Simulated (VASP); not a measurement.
Write the native input for VASP 6.6.1 that does the following.

| Item | Value |
| --- | --- |
| Task | single point |
| Functional | r2SCAN |
| Potentials or basis | VASP PAW PBE potentials, release 64 (Ti_sv, Ta_pv) |
| Cutoff | 520 eV |
| k mesh | 2 × 2 × 2 |
| Occupations | methfessel-paxton, width 0.15 eV |
| Spin | no spin polarisation |
| Dipole correction | no |
| Further INCAR settings | ALGO = Normal; EDIFF = 1e-07; NBANDS = 32 |

TaTi3:

```
Ti Ta
1.0
     4.13305    0.00000    0.00000
     0.00000    4.13305    0.00000
     0.00000    0.00000    4.13305
Ti Ta
3 1
Direct
  0.00000 0.50000 0.50000
  0.50000 0.00000 0.50000
  0.50000 0.50000 0.00000
  0.00000 0.00000 0.00000
```

The cell comes from a database or a generator and needn't be the stable form of this composition.

One way to write it, as run:

POSCAR

```
TaTi3
1.0
    4.1330540000      0.0000000000      0.0000000000
    0.0000000000      4.1330540000      0.0000000000
    0.0000000000      0.0000000000      4.1330540000
Ti Ta
3 1
Direct
    0.0000000000      0.5000000000      0.5000000000
    0.5000000000      0.0000000000      0.5000000000
    0.5000000000      0.5000000000      0.0000000000
    0.0000000000      0.0000000000      0.0000000000
```

INCAR.step1

```
ALGO     = Normal         # electronic algorithm
EDIFF    = 1E-4           # SCF threshold, eV
ENCUT    = 520            # plane-wave cutoff, eV
GGA      = PE             # functional
ISMEAR   = 1              # smearing method
LASPH    = True           # aspherical terms in the spheres
LCHARG   = False          # write CHGCAR
LREAL    = False          # projectors in reciprocal space
LWAVE    = True           # write WAVECAR
NBANDS   = 32             # bands
NELM     = 100            # most SCF steps
PREC     = Accurate       # precision mode
SIGMA    = 0.15           # smearing width, eV
```

INCAR.step2

```
ALGO     = Normal         # electronic algorithm
EDIFF    = 1E-7           # SCF threshold, eV
ENCUT    = 520            # plane-wave cutoff, eV
ISIF     = 2              # what is computed and relaxed
ISMEAR   = 1              # smearing method
ISTART   = 1            
LASPH    = True           # aspherical terms in the spheres
LCHARG   = False          # write CHGCAR
LMIXTAU  = True         
LREAL    = False          # projectors in reciprocal space
LWAVE    = False          # write WAVECAR
METAGGA  = R2SCAN         # meta-GGA
NBANDS   = 32             # bands
NELM     = 100            # most SCF steps
PREC     = Accurate       # precision mode
SIGMA    = 0.15           # smearing width, eV
```

KPOINTS

```
k-points
0
Gamma
  2 2 2
```

Potentials or basis: VASP PAW PBE potentials, release 64 (Ti_sv, Ta_pv).

Run with:

```sh
$ cat potpaw_PBE.64/Ti_sv/POTCAR potpaw_PBE.64/Ta_pv/POTCAR > POTCAR
$ cp INCAR.step1 INCAR
$ mpirun -np 1 vasp_std > vasp.out
$ cp INCAR.step2 INCAR
$ mpirun -np 1 vasp_std > vasp.out
```

It gave:

```json
{"Pressure": "1.4 GPa", "Band gap on the k mesh": "none (metal or under the smearing width)"}
```

Caveat: the k mesh is coarse (spacing up to 0.76 Å⁻¹), so the values aren't converged; the PAW data sets were made with another functional, which shifts forces and pressure a little.

Wall time 28 s on 1 thread of Intel(R) Xeon(R) 6975P-C (Granite Rapids), on a shared host, peak memory 0.18 GiB.
